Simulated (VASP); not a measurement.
## Ir2Pb2O7: structure and properties in VASP

What structure does Ir2Pb2O7 take at this level, and what are its properties? The steps: relaxing cell and atoms (r2SCAN), density, ELF and potential (r2SCAN), bands along the symmetry lines (r2SCAN), density of states (r2SCAN), volume scan with r2SCAN, fit for r2SCAN and electric field gradients (r2SCAN). Left out of this account: 1 further run (core levels: core levels are not valid at this level). The start is a computed cell from the Materials Project.

Method: r2SCAN; plane waves and PAW (Ir, Pb_d, O), in VASP 6.6.1.

## (1) Starting point

Before any relaxation, the start is as follows. Symmetry: Fd-3m, No. 227, cubic system. Conventional cell: a = 10.297 Å, b = 10.297 Å, c = 10.297 Å, α = 90.00°, β = 90.00°, γ = 90.00°. Nearest to Ir lie 6 O at 2.00 Å. Nearest to Pb lie 8 O at 2.23 to 2.52 Å. O has 2 Ir at 2.00 Å and 2 Pb at 2.52 Å nearest. Nearest to O lie 4 Pb at 2.23 Å. Farther neighbours and most contacts between anions are not listed.

## (2) Relaxing cell and atoms (r2SCAN)

The start need not lie at this functional's minimum. ISIF = 3 frees volume, shape and positions, and EDIFFG sets the threshold on forces and stress at which the search stops. r2SCAN adds the kinetic-energy density, costs more than a GGA and is run with LASPH.

Contents of INCAR:

```
SYSTEM = Ir2Pb2O7
PREC = Accurate
ENCUT = 520
EDIFF = 1E-06
NELM = 100
ISMEAR = 0
SIGMA = 0.05
LREAL = Auto
ALGO = Normal
METAGGA = R2SCAN
LASPH = .TRUE.
NBANDS = 110
LORBIT = 11
LWAVE = .FALSE.
LCHARG = .FALSE.
KPAR = 8
IBRION = 2
NSW = 60
ISIF = 3
EDIFFG = -0.01
```

Contents of POSCAR:

```
Ir2Pb2O7
1.0
    0.0000000000      5.1485689400      5.1485689400
    5.1485689400      0.0000000000      5.1485689400
    5.1485689400      5.1485689400      0.0000000000
Ir Pb O
4 4 14
Direct
    0.6250000000      0.1250000000      0.1250000000
    0.1250000000      0.6250000000      0.1250000000
    0.1250000000      0.1250000000      0.6250000000
    0.1250000000      0.1250000000      0.1250000000
    0.1250000000      0.6250000000      0.6250000000
    0.6250000000      0.1250000000      0.6250000000
    0.6250000000      0.6250000000      0.1250000000
    0.6250000000      0.6250000000      0.6250000000
    0.2053670200      0.2053670200      0.7946329800
    0.7946329800      0.7946329800      0.2053670200
    0.2053670200      0.7946329800      0.2053670200
    0.7946329800      0.2053670200      0.7946329800
    0.7946329800      0.2053670200      0.2053670200
    0.2053670200      0.7946329800      0.7946329800
    0.0446329800      0.0446329800      0.4553670200
    0.4553670200      0.4553670200      0.0446329800
    0.0446329800      0.4553670200      0.0446329800
    0.4553670200      0.0446329800      0.4553670200
    0.4553670200      0.0446329800      0.0446329800
    0.0446329800      0.4553670200      0.4553670200
    0.7500000000      0.7500000000      0.7500000000
    0.5000000000      0.5000000000      0.5000000000
```

Contents of KPOINTS:

```
Automatic mesh
0
Gamma
4 4 4
0 0 0
```

The projector-augmented-wave data sets are Ir, Pb_d and O (PBE family, release 64).

Command:

```bash
mpirun -np 8 vasp_std
```

The log of the run:

```text
[banner, memory and clock lines left out]
running    8 mpi-ranks, on    1 nodes
 distrk:  each k-point on    1 cores,    8 groups
 distr:  one band on    1 cores,    1 groups

 POSCAR found type information on POSCAR IrPbO
 POSCAR found :  3 types and      22 ions
|                                                                             |
|           W    W    AA    RRRRR   N    N  II  N    N   GGGG   !!!           |
|           W    W   A  A   R    R  NN   N  II  NN   N  G    G  !!!           |
|           W    W  A    A  R    R  N N  N  II  N N  N  G       !!!           |
|           W WW W  AAAAAA  RRRRR   N  N N  II  N  N N  G  GGG   !            |
|           WW  WW  A    A  R   R   N   NN  II  N   NN  G    G                |
|           W    W  A    A  R    R  N    N  II  N    N   GGGG   !!!           |
|                                                                             |
|     For optimal performance we recommend to set                             |
|       NCORE = 2 up to number-of-cores-per-socket                            |
|     NCORE specifies how many cores store one orbital (NPAR=cpu/NCORE).      |
|     This setting can greatly improve the performance of VASP for DFT.       |
|     The default, NCORE=1 might be grossly inefficient on modern             |
|     multi-core architectures or massively parallel machines. Do your        |
|     Unfortunately you need to use the default for GW and RPA                |
|     calculations (for HF NCORE is supported but not extensively tested      |
|     yet).                                                                   |
|                                                                             |

|                                                                             |
|               ----> ADVICE to this user running VASP <----                  |
|                                                                             |
|     You enforced a specific xc type in the INCAR file but a different       |
|     [... a line on the potential file left out ...]
|     I HOPE YOU KNOW WHAT YOU ARE DOING!                                     |
|                                                                             |

 LDA part: xc-table for (None), standard interpolation
 POSCAR, INCAR and KPOINTS ok, starting setup
 FFT: planning ... GRIDC
 FFT: planning ... GRID_SOFT
 FFT: planning ... GRID
 WAVECAR not read
 entering main loop
       N       E                     dE             d eps       ncg     rms          rms(c)
DAV:   1     0.239399182723E+04    0.23940E+04   -0.81656E+04  1760   0.191E+03
DAV:   2    -0.439115695326E+02   -0.24379E+04   -0.23196E+04  1808   0.582E+02
DAV:   3    -0.560657144155E+03   -0.51675E+03   -0.47160E+03  1966   0.279E+02
DAV:   4    -0.623563473027E+03   -0.62906E+02   -0.60175E+02  2432   0.974E+01
DAV:   5    -0.625836435555E+03   -0.22730E+01   -0.22382E+01  2368   0.205E+01    0.702E+01
DAV:   6    -0.551856949606E+03    0.73979E+02   -0.12778E+02  2704   0.679E+01    0.600E+01
DAV:   7    -0.541890502132E+03    0.99664E+01   -0.26156E+01  2552   0.439E+01    0.185E+01
DAV:   8    -0.542240099201E+03   -0.34960E+00   -0.54347E+00  2426   0.116E+01    0.112E+01
DAV:   9    -0.542215267765E+03    0.24831E-01   -0.89440E-01  2208   0.484E+00    0.198E+00
DAV:  10    -0.542245020636E+03   -0.29753E-01   -0.33014E-01  2456   0.273E+00    0.867E-01
DAV:  11    -0.542242103461E+03    0.29172E-02   -0.26374E-02  2360   0.108E+00    0.413E-01
DAV:  12    -0.542243260512E+03   -0.11571E-02   -0.81883E-03  2192   0.343E-01    0.131E-01
DAV:  13    -0.542243642747E+03   -0.38224E-03   -0.12264E-03  2504   0.164E-01    0.110E-01
DAV:  14    -0.542243545558E+03    0.97189E-04   -0.25980E-04  2482   0.112E-01    0.534E-02
DAV:  15    -0.542243540095E+03    0.54627E-05   -0.54139E-05  2120   0.279E-02    0.185E-02
DAV:  16    -0.542243537299E+03    0.27958E-05   -0.71644E-06  2084   0.167E-02    0.864E-03
DAV:  17    -0.542243536108E+03    0.11911E-05   -0.27736E-06  1400   0.814E-03    0.204E-03
DAV:  18    -0.542243535664E+03    0.44381E-06   -0.86678E-07  1024   0.480E-03
   1 F= -.54224354E+03 E0= -.54224352E+03  d E =-.542244E+03
 curvature:   0.00 expect dE= 0.000E+00 dE for cont linesearch  0.000E+00
 trial: gam= 0.00000 g(F)=  0.677E-08 g(S)=  0.691E-03 ort = 0.000E+00 (trialstep = 0.100E+01)
 search vector abs. value=  0.691E-03
 bond charge predicted
       N       E                     dE             d eps       ncg     rms          rms(c)
DAV:   1    -0.542248720428E+03   -0.51843E-02   -0.18134E-01  2374   0.276E+00    0.518E-01
DAV:   2    -0.542244062570E+03    0.46579E-02   -0.12014E-02  2324   0.610E-01    0.249E-01
DAV:   3    -0.542243416027E+03    0.64654E-03   -0.23732E-03  2438   0.381E-01    0.112E-01
DAV:   4    -0.542243396149E+03    0.19878E-04   -0.22292E-04  2970   0.118E-01    0.448E-02
DAV:   5    -0.542243389228E+03    0.69211E-05   -0.45816E-05  2862   0.534E-02    0.275E-02
DAV:   6    -0.542243385194E+03    0.40345E-05   -0.78517E-06  2056   0.177E-02    0.804E-03
DAV:   7    -0.542243385288E+03   -0.94320E-07   -0.53498E-06  1968   0.132E-02
   2 F= -.54224339E+03 E0= -.54224337E+03  d E =0.150376E-03
 trial-energy change:    0.000150  1 .order    0.000139   -0.000691    0.000969
 step:   0.4063(harm=  0.4164)  dis= 0.00000  next Energy=  -542.243675 (dE=-0.140E-03)
 bond charge predicted
       N       E                     dE             d eps       ncg     rms          rms(c)
DAV:   1    -0.542245539779E+03   -0.21546E-02   -0.63872E-02  2368   0.164E+00    0.309E-01
DAV:   2    -0.542243900734E+03    0.16390E-02   -0.42434E-03  2324   0.362E-01    0.149E-01
DAV:   3    -0.542243680341E+03    0.22039E-03   -0.83732E-04  2432   0.226E-01    0.665E-02
DAV:   4    -0.542243677999E+03    0.23425E-05   -0.78127E-05  2946   0.700E-02    0.262E-02
DAV:   5    -0.542243678439E+03   -0.44001E-06   -0.15815E-05  2750   0.314E-02    0.161E-02
DAV:   6    -0.542243678148E+03    0.29046E-06   -0.23968E-06  1408   0.104E-02
   3 F= -.54224368E+03 E0= -.54224366E+03  d E =-.142484E-03
 curvature:  -0.21 expect dE=-0.609E-05 dE for cont linesearch -0.336E-07
 trial: gam= 0.05762 g(F)=  0.291E-04 g(S)=  0.175E-06 ort =-0.106E-04 (trialstep = 0.881E+00)
 search vector abs. value=  0.303E-04
 reached required accuracy - stopping structural energy minimisation
```

Elapsed: 7.9 min, on 8 MPI ranks of Intel Xeon Platinum 8488C (Sapphire Rapids), shared host; peak memory 4.6 GiB; 50 min of CPU time.

The logs omit lines about the potential files and the build; timing stands in the text.

OUTCAR, selected parts (step 2):

```text
ion  position               nearest neighbor table
   1  0.625  0.125  0.125-  10 2.00  12 2.00  13 2.00  16 2.00  18 2.00  19 2.00   6 3.64   7 3.64
                             6 3.64   8 3.64   7 3.64   8 3.64
   2  0.125  0.625  0.125-  10 2.00  11 2.00  14 2.00  16 2.00  17 2.00  20 2.00   5 3.64   7 3.64
                             5 3.64   8 3.64   7 3.64   8 3.64
   3  0.125  0.125  0.625-   9 2.00  12 2.00  14 2.00  15 2.00  18 2.00  20 2.00   5 3.64   6 3.64
                             5 3.64   8 3.64   6 3.64   8 3.64
   4  0.125  0.125  0.125-   9 2.00  11 2.00  13 2.00  15 2.00  17 2.00  19 2.00   5 3.64   6 3.64
                             5 3.64   7 3.64   6 3.64   7 3.64
   5  0.125  0.625  0.625-  21 2.23  22 2.23  14 2.52  15 2.52  17 2.52  20 2.52   9 2.52  11 2.52
                             8 3.64   2 3.64   3 3.64   2 3.64   4 3.64   7 3.64   3 3.64   4 3.64
   6  0.625  0.125  0.625-  21 2.23  22 2.23  13 2.52  15 2.52  18 2.52  19 2.52   9 2.52  12 2.52
                             8 3.64   1 3.64   3 3.64   1 3.64   4 3.64   7 3.64   5 3.64   7 3.64
   7  0.625  0.625  0.125-  21 2.23  22 2.23  13 2.52  16 2.52  17 2.52  19 2.52  10 2.52  11 2.52
                             8 3.64   1 3.64   2 3.64   5 3.64   6 3.64   8 3.64   1 3.64   4 3.64
   8  0.625  0.625  0.625-  21 2.23  22 2.23  14 2.52  16 2.52  18 2.52  20 2.52  10 2.52  12 2.52
                             7 3.64   5 3.64   6 3.64   1 3.64   2 3.64   7 3.64   1 3.64   3 3.64
   9  0.205  0.205  0.795-   3 2.00   4 2.00   5 2.52   6 2.52
  10  0.795  0.795  0.205-   1 2.00   2 2.00   7 2.52   8 2.52
  11  0.205  0.795  0.205-   2 2.00   4 2.00   5 2.52   7 2.52
  12  0.795  0.205  0.795-   1 2.00   3 2.00   6 2.52   8 2.52
  13  0.795  0.205  0.205-   1 2.00   4 2.00   6 2.52   7 2.52
  14  0.205  0.795  0.795-   2 2.00   3 2.00   5 2.52   8 2.52
  15  0.045  0.045  0.455-   3 2.00   4 2.00   5 2.52   6 2.52
  16  0.455  0.455  0.045-   1 2.00   2 2.00   7 2.52   8 2.52
  17  0.045  0.455  0.045-   2 2.00   4 2.00   5 2.52   7 2.52
  18  0.455  0.045  0.455-   1 2.00   3 2.00   6 2.52   8 2.52
  19  0.455  0.045  0.045-   1 2.00   4 2.00   6 2.52   7 2.52
  20  0.045  0.455  0.455-   2 2.00   3 2.00   5 2.52   8 2.52
  21  0.750  0.750  0.750-   5 2.23   6 2.23   7 2.23   8 2.23
  22  0.500  0.500  0.500-   5 2.23   6 2.23   7 2.23   8 2.23

  LATTYP: Found a face centered cubic cell.
 ALAT       =    10.2971378800

 Subroutine GETGRP returns: Found 48 space group operations
 (whereof 24 operations were pure point group operations)

The static configuration has the point symmetry T_d .
 The point group associated with its full space group is O_h .

 Found      8 irreducible k-points:

   k-points           NKPTS =      8   k-points in BZ     NKDIM =      8   number of bands    NBANDS=    110

   dimension x,y,z NGX =    54 NGY =   54 NGZ =   54
   dimension x,y,z NGXF=   108 NGYF=  108 NGZF=  108

   ENCUT  =  520.0 eV  38.22 Ry    6.18 a.u.  13.54 13.54 13.54*2*pi/ulx,y,z

   NELECT =     176.0000    total number of electrons

 k-points in reciprocal lattice and weights: Automatic mesh
   0.00000000  0.00000000  0.00000000       0.016
   0.25000000  0.00000000  0.00000000       0.125
   0.50000000  0.00000000  0.00000000       0.062
   0.25000000  0.25000000  0.00000000       0.094
   0.50000000  0.25000000  0.00000000       0.375
  -0.25000000  0.25000000  0.00000000       0.188
   0.50000000  0.50000000  0.00000000       0.047
  -0.25000000  0.50000000  0.25000000       0.094

 average (electrostatic) potential at core
       1 -57.7551       2 -57.7551       3 -57.7551       4 -57.7551       5 -96.5685
       6 -96.5685       7 -96.5685       8 -96.5685       9 -73.2606      10 -73.2606
      11 -73.2606      12 -73.2606      13 -73.2606      14 -73.2606      15 -73.2606
      16 -73.2606      17 -73.2606      18 -73.2606      19 -73.2606      20 -73.2606
      21 -72.9167      22 -72.9167

 E-fermi :   6.2919

 k-point     1 :       0.0000    0.0000    0.0000
  band No.  band energies     occupation
    ...
     84       5.2359      2.00000
     85       5.2359      2.00000
     86       5.7490      2.00000
     87       5.7490      2.00000
     88       5.7490      2.00000
     89       6.3861      0.00772
     90       7.7395      0.00000
     91       7.7395      0.00000
     92       7.7395      0.00000
     93       9.0228      0.00000
    ...

 k-point     2 :       0.2500    0.0000    0.0000
  band No.  band energies     occupation
    ...
     84       5.3409      2.00000
     85       5.3409      2.00000
     86       5.4245      2.00000
     87       5.7544      2.00000
     88       5.7544      2.00000
     89       6.5176      0.00000
     90       7.4959      0.00000
     91       7.4959      0.00000
     92       7.6343      0.00000
     93       9.0353      0.00000
    ...

 k-point     3 :       0.5000    0.0000    0.0000
  band No.  band energies     occupation
    ...
     84       5.3488      2.00000
     85       5.3488      2.00000
     86       5.4308      2.00000
     87       6.0376      2.00000
     88       6.0376      2.00000
     89       6.5791      0.00000
     90       7.1178      0.00000
     91       7.1178      0.00000
     92       7.4592      0.00000
     93       9.0715      0.00000
    ...

  Total       -0.0051614     -0.0051614     -0.0051614     -0.0000000      0.0000000     -0.0000000
  in kB       -0.0302697     -0.0302697     -0.0302697     -0.0000000      0.0000000     -0.0000000
  external PRESSURE =      -0.0302697 kB  Pullay stress =       0.0000000 kB

  energy-cutoff  :      520.00
  volume of cell :      273.19
      direct lattice vectors                 reciprocal lattice vectors
    -0.000000000  5.150055991  5.150055991    -0.097086323  0.097086323  0.097086323
     5.150055991 -0.000000000  5.150055991     0.097086323 -0.097086323  0.097086323
     5.150055991  5.150055991 -0.000000000     0.097086323  0.097086323 -0.097086323

 POSITION                                       TOTAL-FORCE (eV/Angst)
 -----------------------------------------------------------------------------------
      1.28751      3.86254      3.86254        -0.000000     -0.000000     -0.000000
      3.86254      1.28751      3.86254        -0.000000     -0.000000     -0.000000
      3.86254      3.86254      1.28751        -0.000000     -0.000000     -0.000000
      1.28751      1.28751      1.28751        -0.000000     -0.000000     -0.000000
      6.43757      3.86254      3.86254        -0.000000     -0.000000     -0.000000
      3.86254      6.43757      3.86254        -0.000000     -0.000000     -0.000000
      3.86254      3.86254      6.43757        -0.000000     -0.000000     -0.000000
      6.43757      6.43757      6.43757        -0.000000     -0.000000     -0.000000
      5.15006      5.15006      2.11530        -0.000000     -0.000000     -0.007089
      5.15006      5.15006      8.18481        -0.000000     -0.000000      0.007089
      5.15006      2.11530      5.15006        -0.000000     -0.007089     -0.000000
      5.15006      8.18481      5.15006        -0.000000      0.007089     -0.000000
      2.11530      5.15006      5.15006        -0.007089     -0.000000     -0.000000
      8.18481      5.15006      5.15006         0.007089     -0.000000     -0.000000
      2.57503      2.57503      0.45973        -0.000000     -0.000000      0.007089
      2.57503      2.57503      4.69033        -0.000000     -0.000000     -0.007089
      2.57503      0.45973      2.57503        -0.000000      0.007089     -0.000000
      2.57503      4.69033      2.57503        -0.000000     -0.007089     -0.000000
      0.45973      2.57503      2.57503         0.007089     -0.000000     -0.000000
      4.69033      2.57503      2.57503        -0.007089     -0.000000     -0.000000
      7.72508      7.72508      7.72508        -0.000000     -0.000000     -0.000000
      5.15006      5.15006      5.15006        -0.000000     -0.000000     -0.000000
 -----------------------------------------------------------------------------------
    total drift:                                0.000000      0.000000      0.000000

  FREE ENERGIE OF THE ION-ELECTRON SYSTEM (eV)
  ---------------------------------------------------
  free  energy   TOTEN  =      -542.2436781482 eV

  energy  without entropy=     -542.2436506133  energy(sigma->0) =     -542.24366438

 reached required accuracy - stopping structural energy minimisation

 total charge
# of ion       s       p       d       tot
------------------------------------------
    1        0.597   0.818   6.802   8.217
    2        0.597   0.818   6.802   8.217
    3        0.597   0.818   6.802   8.217
    4        0.597   0.818   6.802   8.217
    5        1.293   0.554   9.928  11.775
    6        1.293   0.554   9.928  11.775
    7        1.293   0.554   9.928  11.775
    8        1.293   0.554   9.928  11.775
    9        1.574   3.418   0.000   4.993
   10        1.574   3.418   0.000   4.993
   11        1.574   3.418   0.000   4.993
   12        1.574   3.418   0.000   4.993
   13        1.574   3.418   0.000   4.993
   14        1.574   3.418   0.000   4.993
   15        1.574   3.418   0.000   4.993
   16        1.574   3.418   0.000   4.993
   17        1.574   3.418   0.000   4.993
   18        1.574   3.418   0.000   4.993
   19        1.574   3.418   0.000   4.993
   20        1.574   3.418   0.000   4.993
   21        1.602   3.440   0.000   5.042
   22        1.602   3.440   0.000   5.042
--------------------------------------------------
tot         29.653  53.389  66.920 149.963

[... 3 further parts left out ...]
```

CONTCAR:

```
Ir2Pb2O7
   1.00000000000000
    -0.0000000000000000    5.1500559907307029    5.1500559907307029
     5.1500559907307029   -0.0000000000000000    5.1500559907307029
     5.1500559907307029    5.1500559907307029   -0.0000000000000000
  Ir              Pb              O
     4     4    14
Direct
     0.6250000000000000    0.1250000000000000    0.1250000000000000
     0.1250000000000000    0.6250000000000000    0.1250000000000000
     0.1250000000000000    0.1250000000000000    0.6250000000000000
     0.1250000000000000    0.1250000000000000    0.1250000000000000
     0.1250000000000000    0.6250000000000000    0.6250000000000000
     0.6250000000000000    0.1250000000000000    0.6250000000000000
     0.6250000000000000    0.6250000000000000    0.1250000000000000
     0.6250000000000000    0.6250000000000000    0.6250000000000000
     0.2053668139353864    0.2053668139353864    0.7946331860646136
     0.7946331860646136    0.7946331860646136    0.2053668139353864
     0.2053668139353864    0.7946331860646136    0.2053668139353864
     0.7946331860646136    0.2053668139353864    0.7946331860646136
     0.7946331860646136    0.2053668139353864    0.2053668139353864
     0.2053668139353864    0.7946331860646136    0.7946331860646136
     0.0446331860646136    0.0446331860646136    0.4553668139353864
     0.4553668139353864    0.4553668139353864    0.0446331860646136
     0.0446331860646136    0.4553668139353864    0.0446331860646136
     0.4553668139353864    0.0446331860646136    0.4553668139353864
     0.4553668139353864    0.0446331860646136    0.0446331860646136
     0.0446331860646136    0.4553668139353864    0.4553668139353864
     0.7500000000000000    0.7500000000000000    0.7500000000000000
     0.5000000000000000    0.5000000000000000    0.5000000000000000
```

The gap is read on the k-mesh alone, so it is an upper bound where the band edges lie off the mesh. The PAW data sets were made with PBE, which is usual practice but a small mismatch for other functionals. The run keeps the 48 symmetry operations of its start, so it cannot find a distortion of lower symmetry.

Little changed from the start: no atom moved by 0.005 Å and no cell edge by 0.1 %.

This step gave:

| Quantity | Value |
| --- | --- |
| electrons | 176 |
| bands | 110 |
| irreducible k-points | 8 |
| symmetry operations | 48 |
| free energy (TOTEN) | -542.2437 eV |
| Fermi energy | 6.292 eV |
| pressure | -0.003027 GPa |
| metallic | no |
| valence top at k | 0.5, 0.5, 0 |
| conduction bottom at k | 0, 0, 0 |
| least direct gap at k | 0.5, 0, 0 |
| SCF cycles over all ionic steps | 31 |
| gap on the k-mesh | 0.2080 eV |
| least direct gap on the k-mesh | 0.5415 eV |

It ends with a largest force of 0.007 eV/Å and a pressure of 0.00 GPa.

[end of part 1 of 7]

[Lines on the potential files, build, host, timing and source positions are cut from VASP's logs without a mark.]

[Logs are printed without paths, hosts, clocks, repeated set-up lines and the standing remarks that a program may print on its own settings, such as how far it seeks lower states.]

[Hosts, paths, dates, database ids (printed as entryN), source tags and the programs' standing remarks are cut or masked in the printed files.]

[A measured line is paired with the nearest computed mode of its activity, which favours agreement.]

[In band tables of VASP the shares of atoms and orbitals are scaled to a sum of 1 inside the atoms' spheres.]
